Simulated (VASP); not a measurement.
# LuAgO2 (R-3m) in VASP: single point with PBEsol+D4

Aim: the single point of LuAgO2 with PBEsol+D4.

Everything below comes from runs of VASP 6.6.1. Logs are shortened: lines on timing, memory, paths and dates and some standing lists are left out, and cuts for length are marked.

**1. The cell of the first run**

It takes space group R-3m (No. 166, trigonal). The conventional cell has a = 3.372 Å, b = 3.372 Å, c = 18.446 Å, α = 90.00°, β = 90.00°, γ = 120.00°. Lu (site symmetry -3m) has 6 O at 2.21 Å within 2.9 Å. Within 2.7 Å of Ag (site symmetry -3m) lie 2 O at 2.04 Å. Within 2.7 Å of O (site symmetry 3m) lie 1 Ag at 2.04 Å and 3 Lu at 2.21 Å.

**2. Single point, PBEsol+D4**

Input file INCAR:

```
SYSTEM = LuAgO2
PREC = Accurate ; ENCUT = 700
EDIFF = 1E-6 ; ISMEAR = 0
SIGMA = 0.01 ; LREAL = .FALSE.
LASPH = .TRUE. ; NELM = 120
ALGO = Normal ; ISIF = 2
LWAVE = .FALSE. ; LCHARG = .FALSE.
GGA = PS ; IVDW = 13
NBANDS = 36 ; GGA_COMPAT = .FALSE.
```

Input file KPOINTS:

```
regular mesh
0
G
  6 6 6
  0 0 0
```

Input file POSCAR:

```
LuAgO2
1.0
    1.6861654632      0.9735080841      6.1488113241
   -1.6861654632      0.9735080841      6.1488113241
    0.0000000000     -1.9470161682      6.1488113241
Lu Ag O
1 1 2
Direct
    0.5000000000      0.5000000000      0.5000000000
    0.0000000000      0.0000000000      0.0000000000
    0.8896589815      0.8896589815      0.8896589815
    0.1103410185      0.1103410185      0.1103410185
```

Potentials or basis: VASP PAW PBE potentials, release 64 (Lu, Ag_sv_GW, O).

Command:

```bash
$ cat potpaw_PBE.64/Lu/POTCAR potpaw_PBE.64/Ag_sv_GW/POTCAR potpaw_PBE.64/O/POTCAR > POTCAR
$ mpirun -np 1 vasp_std > vasp.out
```

OUTCAR:

```text
SYSTEM = LuAgO2
   PREC = Accurate
   ENCUT = 700
   EDIFF = 1E-6
   ISMEAR = 0
   LREAL = .FALSE.
   LASPH = .TRUE.
   NELM = 120
   ISIF = 2
   GGA = PS
   IVDW = 13

 ion  position               nearest neighbor table
   1  0.500  0.500  0.500-   4 2.21   4 2.21   3 2.21   3 2.21   4 2.21   3 2.21
   2  0.000  0.000  0.000-   3 2.04   4 2.04
   3  0.890  0.890  0.890-   2 2.04   1 2.21   1 2.21   1 2.21
   4  0.110  0.110  0.110-   2 2.04   1 2.21   1 2.21   1 2.21

  LATTYP: Found a trigonal (rhomboedric) cell.
 ALAT       =     6.4497095019
 COS(alpha) =     0.8633058067

  Lattice vectors:

 A1 = (   1.6861654632,   0.9735080841,   6.1488113241)
 A2 = (  -1.6861654632,   0.9735080841,   6.1488113241)
 A3 = (   0.0000000000,  -1.9470161682,   6.1488113241)

Analysis of symmetry for initial positions (statically):
=====================================================================
 Subroutine PRICEL returns:
 Original cell was already a primitive cell.

 Routine SETGRP: Setting up the symmetry group for a
 trigonal (rhombohedral) supercell.

 Subroutine GETGRP returns: Found 12 space group operations
 (whereof 12 operations were pure point group operations)
 out of a pool of 12 trial point group operations.

The static configuration has the point symmetry D_3d.

Analysis of symmetry for dynamics (positions and initial velocities):
=====================================================================
 Subroutine PRICEL returns:
 Original cell was already a primitive cell.

 Routine SETGRP: Setting up the symmetry group for a
 trigonal (rhombohedral) supercell.

 Subroutine GETGRP returns: Found 12 space group operations
 (whereof 12 operations were pure point group operations)
 out of a pool of 12 trial point group operations.

The dynamic configuration has the point symmetry D_3d.

 Subroutine INISYM returns: Found 12 space group operations
 (whereof 12 operations are pure point group operations),
 and found     1 'primitive' translations

----------------------------------------------------------------------------------------

                                     Primitive cell

  volume of cell :      60.5595

  direct lattice vectors                    reciprocal lattice vectors
     1.686165463  0.973508084  6.148811324     0.296530804  0.171202139  0.054211020
    -1.686165463  0.973508084  6.148811324    -0.296530804  0.171202139  0.054211020
     0.000000000 -1.947016168  6.148811324     0.000000000 -0.342404279  0.054211020

  length of vectors
     6.449709502  6.449709502  6.449709502     0.346669186  0.346669186  0.346669186

  position of ions in fractional coordinates (direct lattice)
     0.500000000  0.500000000  0.500000000
     0.000000000  0.000000000  0.000000000
     0.889658981  0.889658981  0.889658981
     0.110341019  0.110341019  0.110341019

  ion indices of the primitive-cell ions
   primitive index   ion index
                 1           1
                 2           2
                 3           3
                 4           4

----------------------------------------------------------------------------------------

 KPOINTS: regular mesh

Automatic generation of k-mesh.
 Grid dimensions read from file:
 generate k-points for:    6    6    6

 Generating k-lattice:

  Cartesian coordinates                     Fractional coordinates (reciprocal lattice)
     0.049421801  0.028533690  0.009035170     0.166666667 -0.000000000 -0.000000000
    -0.049421801  0.028533690  0.009035170    -0.000000000  0.166666667 -0.000000000
     0.000000000 -0.057067380  0.009035170    -0.000000000 -0.000000000  0.166666667

  Length of vectors
     0.057778198  0.057778198  0.057778198

  Shift w.r.t. Gamma in fractional coordinates (k-lattice)
     0.000000000  0.000000000  0.000000000

 Subroutine IBZKPT returns following result:
 ===========================================

 Found     32 irreducible k-points:

 Following reciprocal coordinates:
            Coordinates               Weight
  0.000000  0.000000  0.000000      1.000000
  0.166667 -0.000000  0.000000      6.000000
  0.333333 -0.000000  0.000000      6.000000
  0.500000  0.000000  0.000000      3.000000
  0.166667  0.166667  0.000000      6.000000
  0.333333  0.166667  0.000000     12.000000
[... 16 lines left out ...]
  0.500000  0.500000  0.166667      6.000000
 -0.333333  0.500000  0.166667     12.000000
 [... further k-points ...]
   k-points           NKPTS =     32   k-points in BZ     NKDIM =     32   number of bands    NBANDS=     36
   number of dos      NEDOS =    301   number of ions     NIONS =      4
   total plane-waves  NPLWV = 175616
   dimension x,y,z NGX =    56 NGY =   56 NGZ =   56
   dimension x,y,z NGXF=   112 NGYF=  112 NGZF=  112
   ions per type =               1   1   2
   NGX,Y,Z   is equivalent  to a cutoff of  14.43, 14.43, 14.43 a.u.
   NGXF,Y,Z  is equivalent  to a cutoff of  28.87, 28.87, 28.87 a.u.
 SYSTEM =  LuAgO2
   PREC   = accura    normal or accurate (medium, high low for compatibility)
   ISTART =      0    job   : 0-new  1-cont  2-samecut
   ICHARG =      2    charge: 1-file 2-atom 10-const
   ISPIN  =      1    spin polarized calculation?
   LNONCOLLINEAR =      F non collinear calculations
   LSORBIT =      F    spin-orbit coupling
   LASPH  =      T    aspherical Exc in radial PAW
   ENCUT  =  700.0 eV  51.45 Ry    7.17 a.u.  13.91 13.91 13.91*2*pi/ulx,y,z
   NELM   =    120;   NELMIN=  2; NELMDL= -5     # of ELM steps
   EDIFF  = 0.1E-05   stopping-criterion for ELM
   LREAL  =      F    real-space projection
   EDIFFG = 0.1E-04   stopping-criterion for IOM
   NSW    =      0    number of steps for IOM
   IBRION =     -1    ionic relax: 0-MD 1-quasi-New 2-CG
   NFREE  =      0    steps in history (QN), initial steepest desc. (CG)
   ISIF   =      2    stress and relaxation
   ISYM   =      2    0-nonsym 1-usesym 2-fastsym
   POTIM  = 0.5000    time-step for ionic-motion
   TEBEG  =    0.0;   TEEND  =   0.0 temperature during run
   PSTRESS=    0.0 pullay stress
   NELECT =      56.0000    total number of electrons
   NUPDOWN=      -1.0000    fix difference up-down
   EMIN   =  10.00;   EMAX   =-10.00  energy-range for DOS
   EFERMI =   0.00;   METHOD = LEGACY
   ISMEAR =     0;   SIGMA  =   0.01  broadening in eV -4-tet -1-fermi 0-gaus
   EFERMI_NEDOS =   21; number of points for ismear=-14 and -15
   IALGO  =     38    algorithm
   IMIX   =      4    mixing-type and parameters
     AMIX     =   0.40;   BMIX     =  1.00
     AMIX_MAG =   1.60;   BMIX_MAG =  1.00
  volume/ion in A,a.u.               =      15.14       102.17
  Fermi-wavevector in a.u.,A,eV,Ry     =   1.594937  3.013993 34.610814  2.543823
  Thomas-Fermi vector in A             =   2.692933
   LORBIT       =      0    0 simple, 1 ext, 2 COOP (PROOUT), +10 PAW based schemes
   GGA     = PS    functional components
   LHFCALC =     F    Hartree Fock is set to
   AEXX    =    0.0000 exact exchange contribution
   IVDW    =    13    specifies the selected vdW correction
   LEPSILON=     F    determine dielectric tensor
   LRPA    =     F    only Hartree local field effects (RPA)
 non-spin polarized calculation
 Gauss-broadening in eV      SIGMA  =   0.01
  energy-cutoff  :      700.00
  volume of cell :       60.56
 maximum number of plane-waves:      2594
   NGX = 27   NGY = 27   NGZ = 27

 number of electron      56.0000004 magnetization

 Free energy of the ion-electron system (eV)
  ---------------------------------------------------
  ext. energy  EPLUGINS =         0.00000000
  ---------------------------------------------------
  free energy    TOTEN  =       -25.68439393 eV

  energy without entropy =      -25.68439393  energy(sigma->0) =      -25.68439393

 E-fermi :   2.5314     XC(G=0): -11.3238

 val. band max:        2.2828870309   @ k =   0.5000   0.0000   0.0000
 cond. band min:       4.4519202374   @ k =   0.0000   0.0000   0.0000
 fundamental gap:      2.1690332066
 Fermi energy:         2.5313904136

 k-point     1 :       0.0000    0.0000    0.0000
  band No.  band energies     occupation
      1     -88.0283      2.00000
      2     -51.6279      2.00000
      3     -51.4841      2.00000
      4     -51.4841      2.00000
      5     -51.4619      2.00000
      6     -22.5869      2.00000
[... 28 lines left out ...]
     35      12.8206      0.00000
     36      12.8206      0.00000

 k-point     2 :       0.1667   -0.0000    0.0000
  band No.  band energies     occupation
      1     -88.0281      2.00000
      2     -51.6275      2.00000
      3     -51.4884      2.00000
      4     -51.4852      2.00000
      5     -51.4530      2.00000
      6     -22.5254      2.00000
[... 28 lines left out ...]
     35      12.8887      0.00000
     36      13.0433      0.00000

 k-point     3 :       0.3333   -0.0000    0.0000
  band No.  band energies     occupation
      1     -88.0276      2.00000
      2     -51.6266      2.00000
      3     -51.4971      2.00000
      4     -51.4875      2.00000
      5     -51.4354      2.00000
      6     -22.7518      2.00000
[... 28 lines left out ...]
     35      13.1206      0.00000
     36      13.1657      0.00000
[... 742 lines left out ...]
 k-point    23 :       0.5000    0.5000    0.1667
  band No.  band energies     occupation
      1     -88.0276      2.00000
      2     -51.6267      2.00000
      3     -51.4970      2.00000
      4     -51.4875      2.00000
      5     -51.4354      2.00000
      6     -22.7489      2.00000
[... 28 lines left out ...]
     35      12.5606      0.00000
     36      12.9524      0.00000

 k-point    24 :      -0.3333    0.5000    0.1667
  band No.  band energies     occupation
      1     -88.0274      2.00000
      2     -51.6262      2.00000
      3     -51.4992      2.00000
      4     -51.4908      2.00000
      5     -51.4266      2.00000
      6     -22.8324      2.00000
[... 28 lines left out ...]
     35      12.1628      0.00000
     36      13.0083      0.00000

 [... further k-points ...]

------------------------ aborting loop because EDIFF is reached ----------------------------------------

  DFT-D4 for vdW energy calculation

  Edisp (eV):   -0.59010

  FORCE on cell =-STRESS in cart. coord.  units (eV):
  Direction    XX          YY          ZZ          XY          YZ          ZX
  --------------------------------------------------------------------------------------
  -------------------------------------------------------------------------------------
  Total       0.24974     0.24974     0.16024     0.00000     0.00000     0.00000
  in kB       6.60731     6.60731     4.23925     0.00000     0.00000     0.00000
  external pressure =        5.82 kB  Pullay stress =        0.00 kB

 VOLUME and BASIS-vectors are now :
 -----------------------------------------------------------------------------
  energy-cutoff  :      700.00
  volume of cell :       60.56
      direct lattice vectors                 reciprocal lattice vectors
     1.686165463  0.973508084  6.148811324     0.296530804  0.171202139  0.054211020
    -1.686165463  0.973508084  6.148811324    -0.296530804  0.171202139  0.054211020
     0.000000000 -1.947016168  6.148811324     0.000000000 -0.342404279  0.054211020

 POSITION                                       TOTAL-FORCE (eV/Angst)
 -----------------------------------------------------------------------------------
      0.00000      0.00000      9.22322         0.000000      0.000000     -0.000000
      0.00000      0.00000      0.00000         0.000000      0.000000     -0.000000
      0.00000      0.00000     16.41104         0.000000     -0.000000      0.070724
      0.00000      0.00000      2.03540         0.000000      0.000000     -0.070724
 -----------------------------------------------------------------------------------
    total drift:                               -0.000000      0.000000      0.000000

  FREE ENERGIE OF THE ION-ELECTRON SYSTEM (eV)
  ---------------------------------------------------
  free  energy   TOTEN  =       -26.2744972085 eV

  energy  without entropy=      -26.2744972085  energy(sigma->0) =      -26.27449721
```

Wall time 4.1 min (1 thread of AMD EPYC 9R45 (Zen 5), shared host); peak memory 0.5 GiB.

Results:

```
Free energy                : -26.2745 eV
Pressure                   : 0.6 GPa
Largest force              : 0.071 eV/Å
Band gap on the k mesh     : 2.17 eV (least direct gap 2.92 eV)
Dispersion energy per atom : -0.148 eV
```

Forces on the atoms (eV/Å):
```
Lu   0.000  0.000  0.000
Ag   0.000  0.000  0.000
O    0.000  0.000  0.071
O    0.000  0.000 -0.071
```

Caveat: the PAW data sets were made with another functional, which shifts forces and pressure a little; spin-orbit coupling is left out, which moves the levels of the heavy elements. A k mesh can miss the band edges.
